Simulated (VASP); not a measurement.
## TlS under changes of volume

One of the cells (25.841 Å³/atom); the others are scaled copies at fixed shape and fractional positions:

```
Tl S
1.0
     2.01459    1.16312    7.35189
    -2.01459    1.16312    7.35189
     0.00000   -2.32625    7.35189
Tl S
2 2
Cartesian
  0.0000 0.0000 11.0278
  0.0000 0.0000 0.0000
  0.0000 0.0000 5.8425
  0.0000 0.0000 16.2132
```

The cell comes from a database or a generator and needn't be the stable form of this composition.

```yaml
Program: VASP 6.6.1
Functional: PBE
Potentials_or_basis: VASP PAW PBE potentials, release 64 (Tl_d, S)
Cutoff: 520 eV
k_mesh: 8 × 8 × 8
Occupations: fermi-dirac, width 0.05 eV
Spin: no spin polarisation
```

| volume (Å³/atom) | energy over the lowest point (meV/atom) | pressure (GPa) | largest force (eV/Å) |
| --- | --- | --- | --- |
| 23.814 | ? | ? | ? |
| 24.321 | 18.75 | 3.7 | 0.289 |
| 24.827 | 8.88 | 2.4 | 0.206 |
| 25.841 | 0.00 | 0.3 | 0.063 |
| 26.347 | 0.19 | -0.6 | 0.001 |
| 26.854 | 3.03 | -1.3 | 0.055 |

Problem. What does the run at 23.814 Å³/atom give?

Solution. Energy over the lowest point 32.86 meV/atom; pressure 5.1 GPa; largest force 0.381 eV/Å.

Worked out: A Birch-Murnaghan fit of order 3 (a polynomial in V^(-2/3)) to the other rows has its minimum at 26.06 Å³/atom with B0 = V·E''(V) = 46 GPa and B' = 5.1 at fixed shape and positions, which overstates the stiffness. It gives 32.89 meV/atom at 23.814 Å³/atom, against the run's 32.86, and -dE/dV = 5.2 GPa, against 5.1.

Energies are extrapolated to zero smearing.

Run times: 6 timed runs behind this (PBE equation of state; inputs of 4 atoms) needed 4.1 to 6.2 min of wall time each (median 5.7 min), on one MPI rank of AMD EPYC 9R45 (Zen 5). Launch command: `mpirun -np 1 vasp_std > vasp.out`. The hosts were shared with other jobs, which can slow a run.
